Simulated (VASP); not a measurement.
# HgS: electric field gradients, part 3 of 4

Wanted: the field gradients at the nuclei of HgS. The cell has space group P3_221, a computed entry that need not be the common form of this compound. The start is a computed cell from the Materials Project.

VASP 6.6.1, plane waves and PAW; the level of theory is named at each step.

So far. Step 2 (Relaxation): At PBEsol, with these data sets, the largest force is down to 0.0039 eV/Å. Step 3 (Local probes at LDA): The largest gradient is -781.0 V/Å², at Hg1.

## (4) Local probes at PBE

This step: PBE; plane waves and PAW (Hg, S) (VASP 6.6.1).

Field gradients probe the charge near the nuclei, so LASPH is on and the cutoff is at least 1.4 times the default of the data sets; this run is at PBE.

Input file INCAR:

```
SYSTEM = HgS
PREC = Accurate
ENCUT = 400
EDIFF = 1E-07
NELM = 100
ISMEAR = -1
SIGMA = 0.05
LREAL = .FALSE.
ALGO = Normal
GGA = PE
NBANDS = 33
LORBIT = 11
LWAVE = .FALSE.
LCHARG = .FALSE.
KPAR = 2
LEFG = .TRUE.
ICORELEVEL = 1
LASPH = .TRUE.
```

Input file POSCAR:

```
HgS
1.0
    4.4307081365      0.0000000000      0.0000000000
   -2.2153540683      3.8371058030      0.0000000000
    0.0000000000      0.0000000000      9.7455910000
Hg S
3 3
Direct
    0.2310625660      0.0000000000      0.6666666700
    0.7689374340      0.7689374340      0.0000000000
    0.0000000000      0.2310625660      0.3333333300
    0.5525781370      0.0000000000      0.1666666700
    0.4474218630      0.4474218630      0.5000000000
    0.0000000000      0.5525781370      0.8333333300
```

Input file KPOINTS:

```
Automatic mesh
0
Gamma
9 9 4
0 0 0
```

PAW data sets: Hg and S (PBE family, release 64).

The run is started by

```sh
$ mpirun -np 2 vasp_std
```

Output:

```text
[banner, memory and clock lines left out]
running    2 mpi-ranks, on    1 nodes
 distrk:  each k-point on    1 cores,    2 groups
 distr:  one band on    1 cores,    1 groups

 POSCAR found type information on POSCAR HgS
 POSCAR found :  2 types and       6 ions
 LDA part: xc-table for (Slater+PW92), standard interpolation
 POSCAR, INCAR and KPOINTS ok, starting setup
 FFT: planning ... GRIDC
 FFT: planning ... GRID_SOFT
 FFT: planning ... GRID
 WAVECAR not read
 entering main loop
       N       E                     dE             d eps       ncg     rms          rms(c)
DAV:   1     0.340321048217E+03    0.34032E+03   -0.21978E+04  2838   0.120E+03
DAV:   2     0.487847371295E+01   -0.33544E+03   -0.32692E+03  3204   0.317E+02
DAV:   3    -0.153156772528E+02   -0.20194E+02   -0.20076E+02  3406   0.763E+01
DAV:   4    -0.155749400753E+02   -0.25926E+00   -0.25892E+00  3204   0.891E+00
DAV:   5    -0.155796065159E+02   -0.46664E-02   -0.46648E-02  3486   0.120E+00    0.162E+01
DAV:   6    -0.136792353161E+02    0.19004E+01   -0.50120E+00  3725   0.202E+01    0.127E+01
DAV:   7    -0.136892381662E+02   -0.10003E-01   -0.16681E+00  3299   0.580E+00    0.542E+00
DAV:   8    -0.136702483961E+02    0.18990E-01   -0.18540E-01  3196   0.352E+00    0.765E-01
DAV:   9    -0.136676631113E+02    0.25853E-02   -0.26456E-02  3172   0.145E+00    0.204E-01
DAV:  10    -0.136679366434E+02   -0.27353E-03   -0.15255E-03  3225   0.214E-01    0.170E-01
DAV:  11    -0.136680666290E+02   -0.12999E-03   -0.68635E-04  3123   0.186E-01    0.528E-02
DAV:  12    -0.136680750827E+02   -0.84538E-05   -0.12131E-04  2997   0.716E-02    0.356E-02
DAV:  13    -0.136680769665E+02   -0.18838E-05   -0.73922E-06  3441   0.175E-02    0.240E-02
DAV:  14    -0.136680750363E+02    0.19303E-05   -0.65897E-06  3133   0.207E-02    0.914E-03
DAV:  15    -0.136680752420E+02   -0.20570E-06   -0.27511E-06  3330   0.862E-03    0.272E-03
DAV:  16    -0.136680751334E+02    0.10860E-06   -0.16877E-07  1791   0.293E-03    0.150E-03
DAV:  17    -0.136680750576E+02    0.75757E-07   -0.25455E-08  1488   0.968E-04
ion   1
     0.0000000    -0.0000000     9.5138551    -2.4647411    -0.0000000     4.7685643
     0.0000680    -0.0000000     9.5138549    -2.4647410    -0.0000000     4.7685643
     0.0000937    -0.0000000     9.5138548    -2.4647410    -0.0000000     4.7685642
     0.0001290    -0.0000000     9.5138546    -2.4647409    -0.0000000     4.7685641
     0.0001777    -0.0000000     9.5138541    -2.4647408    -0.0000000     4.7685638

     0.0000000    -0.0000001  -534.4352437   146.4635500     0.0000000  -280.6570095
     0.0000680    -0.0000001  -533.0979768   146.1030903     0.0000000  -279.9682614
     0.0000937    -0.0000001  -532.4511985   145.9287133     0.0000000  -279.6352237
     0.0001290    -0.0000001  -531.4596608   145.6613632     0.0000000  -279.1247118
     0.0001777    -0.0000001  -529.9462479   145.2532641     0.0000000  -278.3455752

ion   2
     0.0000000     4.1296978    -4.7569275    -2.4647411     8.2392402    -2.3842822
     0.0000680     4.1296978    -4.7569275    -2.4647410     8.2392400    -2.3842821
     0.0000937     4.1296977    -4.7569274    -2.4647410     8.2392399    -2.3842821
     0.0001290     4.1296976    -4.7569273    -2.4647409     8.2392397    -2.3842820
     0.0001777     4.1296974    -4.7569271    -2.4647408     8.2392393    -2.3842819

     0.0000000  -243.0561000   267.2176218   146.4635500  -462.8344977   140.3285046
     0.0000680  -242.4596266   266.5489884   146.1030903  -461.6763906   139.9841306
     0.0000937  -242.1712076   266.2255993   145.9287133  -461.1162642   139.8176118
     0.0001290  -241.7290912   265.7298304   145.6613632  -460.2575674   139.5623558
     0.0001777  -241.0543392   264.9731240   145.2532641  -458.9469133   139.1727875

ion   3
     0.0000000    -4.1296978    -4.7569275    -2.4647411    -8.2392402    -2.3842822
     0.0000680    -4.1296978    -4.7569275    -2.4647410    -8.2392400    -2.3842821
     0.0000937    -4.1296977    -4.7569274    -2.4647410    -8.2392399    -2.3842821
     0.0001290    -4.1296976    -4.7569273    -2.4647409    -8.2392397    -2.3842820
     0.0001777    -4.1296974    -4.7569271    -2.4647408    -8.2392393    -2.3842819

     0.0000000   243.0560998   267.2176218   146.4635500   462.8344977   140.3285046
     0.0000680   242.4596265   266.5489884   146.1030903   461.6763906   139.9841306
     0.0000937   242.1712074   266.2255993   145.9287133   461.1162642   139.8176118
     0.0001290   241.7290911   265.7298304   145.6613632   460.2575674   139.5623558
     0.0001777   241.0543391   264.9731240   145.2532641   458.9469133   139.1727875

ion   4
     0.0000000    -0.0000000    -6.1945210    -2.1123021     0.0000000    -3.9239429
     0.0000369    -0.0000000    -6.1945209    -2.1123021     0.0000000    -3.9239429
     0.0000508    -0.0000000    -6.1945209    -2.1123021     0.0000000    -3.9239429
     0.0000700    -0.0000000    -6.1945209    -2.1123021     0.0000000    -3.9239428
     0.0000964    -0.0000000    -6.1945208    -2.1123021     0.0000000    -3.9239428

     0.0000000    -0.0000000  -103.7060521   -36.6681577     0.0000000   -64.0715346
     0.0000369    -0.0000000  -103.7057539   -36.6680519     0.0000000   -64.0713507
     0.0000508    -0.0000000  -103.7055727   -36.6679877     0.0000000   -64.0712390
     0.0000700    -0.0000000  -103.7052715   -36.6678809     0.0000000   -64.0710533
     0.0000964    -0.0000000  -103.7047749   -36.6677048     0.0000000   -64.0707471

ion   5
     0.0000000    -3.3982342     3.0972605    -2.1123021    -5.3646125     1.9619714
     0.0000369    -3.3982342     3.0972605    -2.1123021    -5.3646125     1.9619714
     0.0000508    -3.3982342     3.0972605    -2.1123021    -5.3646125     1.9619714
     0.0000700    -3.3982342     3.0972604    -2.1123021    -5.3646124     1.9619714
     0.0000964    -3.3982341     3.0972604    -2.1123021    -5.3646123     1.9619714

     0.0000000   -55.4875766    51.8530261   -36.6681577   -89.8120757    32.0357673
     0.0000369   -55.4874174    51.8528769   -36.6680519   -89.8118174    32.0356753
     0.0000508   -55.4873206    51.8527863   -36.6679877   -89.8116605    32.0356195
     0.0000700   -55.4871598    51.8526358   -36.6678809   -89.8113997    32.0355266
     0.0000964   -55.4868946    51.8523875   -36.6677048   -89.8109696    32.0353735

ion   6
     0.0000000     3.3982342     3.0972605    -2.1123021     5.3646125     1.9619714
     0.0000369     3.3982342     3.0972605    -2.1123021     5.3646125     1.9619714
     0.0000508     3.3982342     3.0972605    -2.1123021     5.3646125     1.9619714
     0.0000700     3.3982342     3.0972604    -2.1123021     5.3646124     1.9619714
     0.0000964     3.3982341     3.0972604    -2.1123021     5.3646123     1.9619714

     0.0000000    55.4875766    51.8530261   -36.6681577    89.8120757    32.0357673
     0.0000369    55.4874174    51.8528769   -36.6680519    89.8118174    32.0356753
     0.0000508    55.4873206    51.8527863   -36.6679877    89.8116605    32.0356195
     0.0000700    55.4871598    51.8526358   -36.6678809    89.8113996    32.0355266
     0.0000964    55.4868946    51.8523875   -36.6677048    89.8109696    32.0353735

   1 F= -.13668075E+02 E0= -.13668075E+02  d E =-.535458E-09
```

Wall time 44 s (2 MPI ranks of Intel Xeon 6975P-C (Granite Rapids), shared host); peak memory 0.58 GiB.

Parts of OUTCAR (step 4):

```text
 Found     43 irreducible k-points:

   NELECT =      54.0000    total number of electrons

 the core state eigenenergies are
   1-  1s -83141.2174  2s -14728.8182  2p -12696.2476  3s  -3491.5773  3p  -2904.6210
       3d  -2288.3396  4s   -763.9841  4p   -571.6237  4d   -343.7304  4f    -91.0822
       5s   -113.2933  5p    -61.6310
   2-  1s -83141.2174  2s -14728.8182  2p -12696.2476  3s  -3491.5774  3p  -2904.6210
       3d  -2288.3396  4s   -763.9841  4p   -571.6237  4d   -343.7304  4f    -91.0822
       5s   -113.2933  5p    -61.6310
   3-  1s -83141.2174  2s -14728.8182  2p -12696.2476  3s  -3491.5773  3p  -2904.6210
       3d  -2288.3396  4s   -763.9841  4p   -571.6237  4d   -343.7304  4f    -91.0822
       5s   -113.2933  5p    -61.6310
   4-  1s  -2397.8372  2s   -203.8327  2p   -148.6127
   5-  1s  -2397.8371  2s   -203.8327  2p   -148.6127
   6-  1s  -2397.8372  2s   -203.8327  2p   -148.6127

 E-fermi :   1.8800

 k-point     1 :       0.0000    0.0000    0.0000
  band No.  band energies     occupation
    ...
     23      -0.3586      2.00000
     24      -0.3586      2.00000
     25       0.7669      2.00000
     26       0.8307      2.00000
     27       0.8307      2.00000
     28       2.7433      0.00000
     29       4.4177      0.00000
     30       4.4177      0.00000
     31       5.6112      0.00000
     32       5.6112      0.00000
    ...

 k-point     2 :       0.1111    0.0000    0.0000
  band No.  band energies     occupation
    ...
     23      -0.3900      2.00000
     24      -0.1843      2.00000
     25       0.5787      2.00000
     26       0.6827      2.00000
     27       0.8198      2.00000
     28       2.8799      0.00000
     29       4.5920      0.00000
     30       4.6685      0.00000
     31       5.3556      0.00000
     32       5.5601      0.00000
    ...

  Total        0.8778546      0.8778546      1.3202140     -0.0000000      0.0000000      0.0000000
  in kB        8.4888341      8.4888341     12.7664400     -0.0000000      0.0000000      0.0000000
  external PRESSURE =       9.9147028 kB  Pullay stress =       0.0000000 kB

 POSITION                                       TOTAL-FORCE (eV/Angst)
 -----------------------------------------------------------------------------------
      1.02377      0.00000      6.49706         0.009980     -0.000000      0.000000
      1.70347      2.95049      0.00000        -0.004990     -0.008643      0.000000
     -0.51189      0.88661      3.24853        -0.004990      0.008643      0.000000
      2.44831      0.00000      1.62427        -0.216528     -0.000000      0.000000
      0.99120      1.71681      4.87280         0.108264      0.187519      0.000000
     -1.22416      2.12030      8.12133         0.108264     -0.187519     -0.000000
 -----------------------------------------------------------------------------------
    total drift:                               -0.000005      0.000044     -0.000000

  FREE ENERGIE OF THE ION-ELECTRON SYSTEM (eV)
  ---------------------------------------------------
  free  energy   TOTEN  =       -13.6680750576 eV

  energy  without entropy=      -13.6680750571  energy(sigma->0) =      -13.66807506

 Electric field gradients after diagonalization (V/A^2)
 (convention: |V_zz| > |V_xx| > |V_yy|)
----------------------------------------------------------------------
 ion       V_xx      V_yy      V_zz     asymmetry (V_yy - V_xx)/ V_zz
----------------------------------------------------------------------
   1     398.924   384.365  -783.289       0.019
   2     398.922   384.366  -783.288       0.019
   3     398.924   384.365  -783.289       0.019
   4     109.289    46.920  -156.210       0.399
   5     109.290    46.920  -156.210       0.399
   6     109.289    46.920  -156.210       0.399
----------------------------------------------------------------------

 total charge
# of ion       s       p       d       tot
------------------------------------------
    1        0.809   0.338   9.342  10.489
    2        0.809   0.338   9.342  10.489
    3        0.809   0.338   9.342  10.489
    4        1.351   2.314   0.000   3.666
    5        1.351   2.314   0.000   3.666
    6        1.351   2.314   0.000   3.666
--------------------------------------------------
tot          6.481   7.958  28.026  42.465

[... 9 parts as in an earlier step ...]

[... 4 further parts left out ...]
```

Numbers from this step:

```
free energy (TOTEN) : -13.67 eV
Fermi energy        : 1.88 eV
pressure            : 0.9915 GPa
```

The two shallowest core shells; atoms whose shallowest level rounds to another's at 0.01 eV are left out. Core levels, by row:

```csv
atom,shell,level below the valence-band top (eV)
Hg1,4f,91.95
Hg1,5p,62.5
S4,2s,204.7
S4,2p,149.5
```

Ordered as |Vzz| ≥ |Vxx| ≥ |Vyy|, the program's way. Electric field gradients, by row:

```csv
atom,Vxx (V/Å²),Vyy (V/Å²),Vzz (V/Å²),asymmetry
Hg1,398.9,384.4,-783.3,0.019
Hg2,398.9,384.4,-783.3,0.019
Hg3,398.9,384.4,-783.3,0.019
S4,109.3,46.92,-156.2,0.399
S5,109.3,46.92,-156.2,0.399
S6,109.3,46.92,-156.2,0.399
```

The largest gradient is -783.3 V/Å², at Hg1.

The run ends at a pressure of 0.99 GPa, with forces up to 0.22 eV/Å.

[end of part 3 of 4]

[Lines on the potential files, build, host, timing and source positions are cut from VASP's logs without a mark.]

[Logs are printed without paths, hosts, clocks, repeated set-up lines and the standing remarks that a program may print on its own settings, such as how far it seeks lower states.]

[Hosts, paths, dates, database ids (printed as entryN), source tags and the programs' standing remarks are cut or masked in the printed files.]
